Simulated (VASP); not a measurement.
# CrN (Pm-3m) in VASP: relaxation of cell and atoms with PBE

Aim: the relaxation of cell and atoms of CrN with PBE.

Program: VASP 6.6.1. These are calculated values, not measurements. Logs are shortened: lines on timing, memory, paths and dates and some standing lists are left out, and cuts for length are marked.

### Step 1. The cell of the first run

It takes space group Pm-3m (No. 221, cubic). Conventional cell: a = 2.508 Å, b = 2.508 Å, c = 2.508 Å, α = 90.00°, β = 90.00°, γ = 90.00°. Within 2.9 Å of Cr (site symmetry m-3m) lie 8 N at 2.17 Å and 6 Cr at 2.51 Å. N (site symmetry m-3m) has 8 Cr at 2.17 Å and 6 N at 2.51 Å within 2.9 Å.

### Step 2. Relaxation of cell and atoms, PBE, collinear spin, ferromagnetic start

Input file INCAR:

```
SYSTEM = CrN
  PREC = Accurate
  ENCUT = 600
  EDIFF = 1E-6
  ISMEAR = 0
  SIGMA = 0.1
  LREAL = .FALSE.
  LASPH = .TRUE.
  NELM = 150
  ALGO = Normal
  ISIF = 3
  LWAVE = .FALSE.
  LCHARG = .FALSE.
  ISPIN = 2
  MAGMOM = 0.97 0
  LORBIT = 11
  LMAXMIX = 4
  GGA = PE
  IBRION = 2
  NSW = 100
  EDIFFG = -0.01
```

Input file KPOINTS:

```
regular mesh
0
G
  22 22 22
  0 0 0
```

Input file POSCAR:

```
CrN
1.0
    2.5079960142      0.0000000000      0.0000000000
    0.0000000000      2.5079960142      0.0000000000
    0.0000000000      0.0000000000      2.5079960142
Cr N
1 1
Direct
    0.5000000000      0.5000000000      0.5000000000
    0.0000000000      0.0000000000      0.0000000000
```

Potentials or basis: VASP PAW PBE potentials, release 64 (Cr_pv, N).

On the command line:

```console
> cat potpaw_PBE.64/Cr_pv/POTCAR potpaw_PBE.64/N/POTCAR > POTCAR
> mpirun -np 1 vasp_std > vasp.out
```

OUTCAR:

```text
SYSTEM = CrN
   PREC = Accurate
   ENCUT = 600
   EDIFF = 1E-6
   ISMEAR = 0
   LREAL = .FALSE.
   LASPH = .TRUE.
   NELM = 150
   ISIF = 3
   ISPIN = 2
   LORBIT = 11
   GGA = PE
   IBRION = 2
   NSW = 100
   EDIFFG = -0.01

 ion  position               nearest neighbor table
   1  0.500  0.500  0.500-   2 2.17   2 2.17   2 2.17   2 2.17   2 2.17   2 2.17   2 2.17   2 2.17

   2  0.000  0.000  0.000-   1 2.17   1 2.17   1 2.17   1 2.17   1 2.17   1 2.17   1 2.17   1 2.17

  LATTYP: Found a simple cubic cell.
 ALAT       =     2.5079960142

  Lattice vectors:

 A1 = (   2.5079960142,   0.0000000000,   0.0000000000)
 A2 = (   0.0000000000,   2.5079960142,   0.0000000000)
 A3 = (   0.0000000000,   0.0000000000,   2.5079960142)

Analysis of symmetry for initial positions (statically):
=====================================================================
 Subroutine PRICEL returns:
 Original cell was already a primitive cell.

 Routine SETGRP: Setting up the symmetry group for a
 simple cubic supercell.

 Subroutine GETGRP returns: Found 48 space group operations
 (whereof 48 operations were pure point group operations)
 out of a pool of 48 trial point group operations.

The static configuration has the point symmetry O_h .

Analysis of symmetry for dynamics (positions and initial velocities):
=====================================================================
 Subroutine PRICEL returns:
 Original cell was already a primitive cell.

 Routine SETGRP: Setting up the symmetry group for a
 simple cubic supercell.

 Subroutine GETGRP returns: Found 48 space group operations
 (whereof 48 operations were pure point group operations)
 out of a pool of 48 trial point group operations.

The dynamic configuration has the point symmetry O_h .

Analysis of structural, dynamic, and magnetic symmetry:
=====================================================================
 Subroutine PRICEL returns:
 Original cell was already a primitive cell.

 Routine SETGRP: Setting up the symmetry group for a
 simple cubic supercell.

 Subroutine GETGRP returns: Found 48 space group operations
 (whereof 48 operations were pure point group operations)
 out of a pool of 48 trial point group operations.

The overall configuration has the point symmetry O_h .

 Subroutine INISYM returns: Found 48 space group operations
 (whereof 48 operations are pure point group operations),
 and found     1 'primitive' translations

----------------------------------------------------------------------------------------

                                     Primitive cell

  volume of cell :      15.7754

  direct lattice vectors                    reciprocal lattice vectors
     2.507996014  0.000000000  0.000000000     0.398724717  0.000000000  0.000000000
     0.000000000  2.507996014  0.000000000     0.000000000  0.398724717  0.000000000
     0.000000000  0.000000000  2.507996014     0.000000000  0.000000000  0.398724717

  length of vectors
     2.507996014  2.507996014  2.507996014     0.398724717  0.398724717  0.398724717

  position of ions in fractional coordinates (direct lattice)
     0.500000000  0.500000000  0.500000000
     0.000000000  0.000000000  0.000000000

  ion indices of the primitive-cell ions
   primitive index   ion index
                 1           1
                 2           2

----------------------------------------------------------------------------------------

 KPOINTS: regular mesh

Automatic generation of k-mesh.
 Grid dimensions read from file:
 generate k-points for:   22   22   22

 Generating k-lattice:

  Cartesian coordinates                     Fractional coordinates (reciprocal lattice)
     0.018123851  0.000000000  0.000000000     0.045454545  0.000000000  0.000000000
     0.000000000  0.018123851  0.000000000     0.000000000  0.045454545  0.000000000
     0.000000000  0.000000000  0.018123851     0.000000000  0.000000000  0.045454545

  Length of vectors
     0.018123851  0.018123851  0.018123851

  Shift w.r.t. Gamma in fractional coordinates (k-lattice)
     0.000000000  0.000000000  0.000000000

 Subroutine IBZKPT returns following result:
 ===========================================

 Found    364 irreducible k-points:

 Following reciprocal coordinates:
            Coordinates               Weight
  0.000000  0.000000  0.000000      1.000000
  0.045455  0.000000  0.000000      6.000000
  0.090909  0.000000  0.000000      6.000000
  0.136364  0.000000  0.000000      6.000000
  0.181818  0.000000  0.000000      6.000000
  0.227273  0.000000  0.000000      6.000000
[... 16 lines left out ...]
  0.500000  0.045455  0.000000     12.000000
  0.090909  0.090909  0.000000     12.000000
 [... further k-points ...]
   k-points           NKPTS =    364   k-points in BZ     NKDIM =    364   number of bands    NBANDS=     12
   number of dos      NEDOS =    301   number of ions     NIONS =      2
   total plane-waves  NPLWV =   8000
   dimension x,y,z NGX =    20 NGY =   20 NGZ =   20
   dimension x,y,z NGXF=    40 NGYF=   40 NGZF=   40
   ions per type =               1   1
   NGX,Y,Z   is equivalent  to a cutoff of  13.26, 13.26, 13.26 a.u.
   NGXF,Y,Z  is equivalent  to a cutoff of  26.51, 26.51, 26.51 a.u.
 SYSTEM =  CrN
   PREC   = accura    normal or accurate (medium, high low for compatibility)
   ISTART =      0    job   : 0-new  1-cont  2-samecut
   ICHARG =      2    charge: 1-file 2-atom 10-const
   ISPIN  =      2    spin polarized calculation?
   LNONCOLLINEAR =      F non collinear calculations
   LSORBIT =      F    spin-orbit coupling
   LASPH  =      T    aspherical Exc in radial PAW
   ENCUT  =  600.0 eV  44.10 Ry    6.64 a.u.   5.01  5.01  5.01*2*pi/ulx,y,z
   NELM   =    150;   NELMIN=  2; NELMDL= -5     # of ELM steps
   EDIFF  = 0.1E-05   stopping-criterion for ELM
   LREAL  =      F    real-space projection
   EDIFFG = -.1E-01   stopping-criterion for IOM
   NSW    =    100    number of steps for IOM
   IBRION =      2    ionic relax: 0-MD 1-quasi-New 2-CG
   NFREE  =      1    steps in history (QN), initial steepest desc. (CG)
   ISIF   =      3    stress and relaxation
   ISYM   =      2    0-nonsym 1-usesym 2-fastsym
   POTIM  = 0.5000    time-step for ionic-motion
   TEBEG  =    0.0;   TEEND  =   0.0 temperature during run
   PSTRESS=    0.0 pullay stress
   NELECT =      17.0000    total number of electrons
   NUPDOWN=      -1.0000    fix difference up-down
   EMIN   =  10.00;   EMAX   =-10.00  energy-range for DOS
   EFERMI =   0.00;   METHOD = LEGACY
   ISMEAR =     0;   SIGMA  =   0.10  broadening in eV -4-tet -1-fermi 0-gaus
   EFERMI_NEDOS =   21; number of points for ismear=-14 and -15
   IALGO  =     38    algorithm
   IMIX   =      4    mixing-type and parameters
     AMIX     =   0.40;   BMIX     =  1.00
     AMIX_MAG =   1.60;   BMIX_MAG =  1.00
  volume/ion in A,a.u.               =       7.89        53.23
  Fermi-wavevector in a.u.,A,eV,Ry     =   1.678408  3.171732 38.328354  2.817055
  Thomas-Fermi vector in A             =   2.762503
   LORBIT       =     11    0 simple, 1 ext, 2 COOP (PROOUT), +10 PAW based schemes
   GGA     = PE    functional components
   LHFCALC =     F    Hartree Fock is set to
   AEXX    =    0.0000 exact exchange contribution
   IVDW    =     0    specifies the selected vdW correction
   LEPSILON=     F    determine dielectric tensor
   LRPA    =     F    only Hartree local field effects (RPA)
 conjugate gradient relaxation of ions
 spin polarized calculation
 Gauss-broadening in eV      SIGMA  =   0.10
  energy-cutoff  :      600.00
  volume of cell :       15.78
 maximum number of plane-waves:       552
   NGX = 11   NGY = 11   NGZ = 11

 number of electron      16.9999997 magnetization       0.8978703

 Free energy of the ion-electron system (eV)
  ---------------------------------------------------
  ext. energy  EPLUGINS =         0.00000000
  ---------------------------------------------------
  free energy    TOTEN  =       -17.55657038 eV

  energy without entropy =      -17.55006354  energy(sigma->0) =      -17.55331696

 E-fermi :  12.0802     XC(G=0): -14.2459

 val. band max:       12.0797497826   @ k =   0.4545   0.4545   0.2727
 cond. band min:      12.0866708411   @ k =   0.5000   0.4545   0.2727
 fundamental gap:      0.0069210585
 Fermi energy:        12.0802205469

 spin component 1

 k-point     1 :       0.0000    0.0000    0.0000
  band No.  band energies     occupation
      1     -31.8949      1.00000
      2     -31.8949      1.00000
      3     -31.8949      1.00000
      4      -6.1896      1.00000
      5       8.1756      1.00000
      6       8.1756      1.00000
      7      10.8065      1.00000
      8      10.8065      1.00000
      9      10.8065      1.00000
     10      12.4118      0.00000
     11      12.4118      0.00000
     12      12.4118      0.00000

 k-point     2 :       0.0455    0.0000    0.0000
  band No.  band energies     occupation
      1     -31.9073      1.00000
      2     -31.8938      1.00000
      3     -31.8938      1.00000
      4      -6.1505      1.00000
      5       8.1095      1.00000
      6       8.1902      1.00000
      7      10.6846      1.00000
      8      10.6846      1.00000
      9      10.7811      1.00000
     10      12.4156      0.00000
     11      12.5420      0.00000
     12      12.5420      0.00000
[... 301 lines left out ...]
 k-point    23 :       0.5000    0.0455    0.0000
  band No.  band energies     occupation
      1     -32.4845      1.00000
      2     -31.8506      1.00000
      3     -31.8382      1.00000
      4      -3.5083      1.00000
      5       2.8652      1.00000
      6       8.2723      1.00000
      7       8.3532      1.00000
      8       8.9944      1.00000
      9      12.5682      0.00000
     10      13.5775      0.00000
     11      15.4027      0.00000
     12      15.4703      0.00000

 k-point    24 :       0.0909    0.0909    0.0000
  band No.  band energies     occupation
      1     -31.9425      1.00000
      2     -31.9347      1.00000
      3     -31.8862      1.00000
      4      -5.8846      1.00000
      5       7.8739      1.00000
      6       8.0381      1.00000
      7       9.8501      1.00000
      8      10.1712      1.00000
      9      11.1414      1.00000
     10      12.3031      0.00081
     11      12.9607      0.00000
     12      13.2382      0.00000

 [... further k-points ...]

 spin component 2

 k-point     1 :       0.0000    0.0000    0.0000
  band No.  band energies     occupation
      1     -30.8221      1.00000
      2     -30.8221      1.00000
      3     -30.8221      1.00000
      4      -6.2797      1.00000
      5       8.7602      1.00000
      6       8.7603      1.00000
      7      10.6154      1.00000
      8      10.6154      1.00000
      9      10.6154      1.00000
     10      13.6393      0.00000
     11      13.6394      0.00000
     12      13.6394      0.00000

 k-point     2 :       0.0455    0.0000    0.0000
  band No.  band energies     occupation
      1     -30.8350      1.00000
      2     -30.8209      1.00000
      3     -30.8209      1.00000
      4      -6.2411      1.00000
      5       8.6430      1.00000
      6       8.7756      1.00000
      7      10.5552      1.00000
      8      10.5552      1.00000
      9      10.6498      1.00000
     10      13.6435      0.00000
     11      13.7060      0.00000
     12      13.7061      0.00000
[... 301 lines left out ...]
 k-point    23 :       0.5000    0.0455    0.0000
  band No.  band energies     occupation
      1     -31.4364      1.00000
      2     -30.7761      1.00000
      3     -30.7633      1.00000
      4      -3.6656      1.00000
      5       2.9562      1.00000
      6       8.6650      1.00000
      7       8.7595      1.00000
      8       9.6259      1.00000
      9      13.8087      0.00000
     10      14.1871      0.00000
     11      15.9550      0.00000
     12      16.0060      0.00000

 k-point    24 :       0.0909    0.0909    0.0000
  band No.  band energies     occupation
      1     -30.8719      1.00000
      2     -30.8634      1.00000
      3     -30.8130      1.00000
      4      -5.9788      1.00000
      5       8.2609      1.00000
      6       8.4703      1.00000
      7      10.0487      1.00000
      8      10.2392      1.00000
      9      11.1716      1.00000
     10      13.5229      0.00000
     11      13.9793      0.00000
     12      14.2022      0.00000

 [... further k-points ...]
[... 5 lines left out ...]
  --------------------------------------------------------------------------------------
  -------------------------------------------------------------------------------------
  Total        0.0115003      0.0115003      0.0115003     -0.0000000     -0.0000000     -0.0000000
  in kB        1.1679910      1.1679910      1.1679910     -0.0000000     -0.0000000     -0.0000000
  external PRESSURE =       1.1679910 kB  Pullay stress =       0.0000000 kB

 VOLUME and BASIS-vectors are now :
 -----------------------------------------------------------------------------
  energy-cutoff  :      600.00
  volume of cell :       15.78
      direct lattice vectors                 reciprocal lattice vectors
     2.507996014  0.000000000  0.000000000     0.398724717  0.000000000  0.000000000
     0.000000000  2.507996014  0.000000000     0.000000000  0.398724717  0.000000000
     0.000000000  0.000000000  2.507996014     0.000000000  0.000000000  0.398724717

 POSITION                                       TOTAL-FORCE (eV/Angst)
 -----------------------------------------------------------------------------------
      1.25400      1.25400      1.25400         0.000000      0.000000      0.000000
      0.00000      0.00000      0.00000         0.000000      0.000000      0.000000
 -----------------------------------------------------------------------------------
    total drift:                               -0.000000      0.000000     -0.000000

  FREE ENERGIE OF THE ION-ELECTRON SYSTEM (eV)
  ---------------------------------------------------
  free  energy   TOTEN  =       -17.5565703814 eV

  energy  without entropy=      -17.5500635417  energy(sigma->0) =      -17.55331696

 reached required accuracy - stopping structural energy minimisation

 total charge

# of ion       s       p       d       tot
------------------------------------------
    1        0.311   6.362   4.325  10.998
    2        1.265   2.393   0.000   3.658
--------------------------------------------------
tot          1.576   8.754   4.325  14.655

 magnetization (x)

# of ion       s       p       d       tot
------------------------------------------
    1        0.010   0.018   0.992   1.020
    2        0.001  -0.132   0.000  -0.131
--------------------------------------------------
tot          0.011  -0.114   0.992   0.889
```

It took 64 s on 1 thread of Intel Xeon Platinum 8559C (Emerald Rapids), shared host; peak memory 0.25 GiB.

Results:

- Free energy: -17.5566 eV
- Pressure after relaxing: 0.1 GPa
- Net moment: 0.90 μB per cell
- Site moments: Cr +1.02; N -0.13 μB
- Valence electrons inside the program's atomic spheres: Cr 11.00; N 3.66

Final structure:
```
CELL_PARAMETERS angstrom
2.50800 0.00000 0.00000
0.00000 2.50800 0.00000
0.00000 0.00000 2.50800
ATOMIC_POSITIONS crystal
Cr 0.50000 0.50000 0.50000
N 0.00000 0.00000 0.00000
```

Caveat: the relaxation stopped at its first step, so nothing moved; a cell with one magnetic atom can't hold antiferromagnetic order, which such compounds often take. With open d or f shells a metallic result of PBE can be an artefact of self-interaction; +U or a hybrid may open a gap.
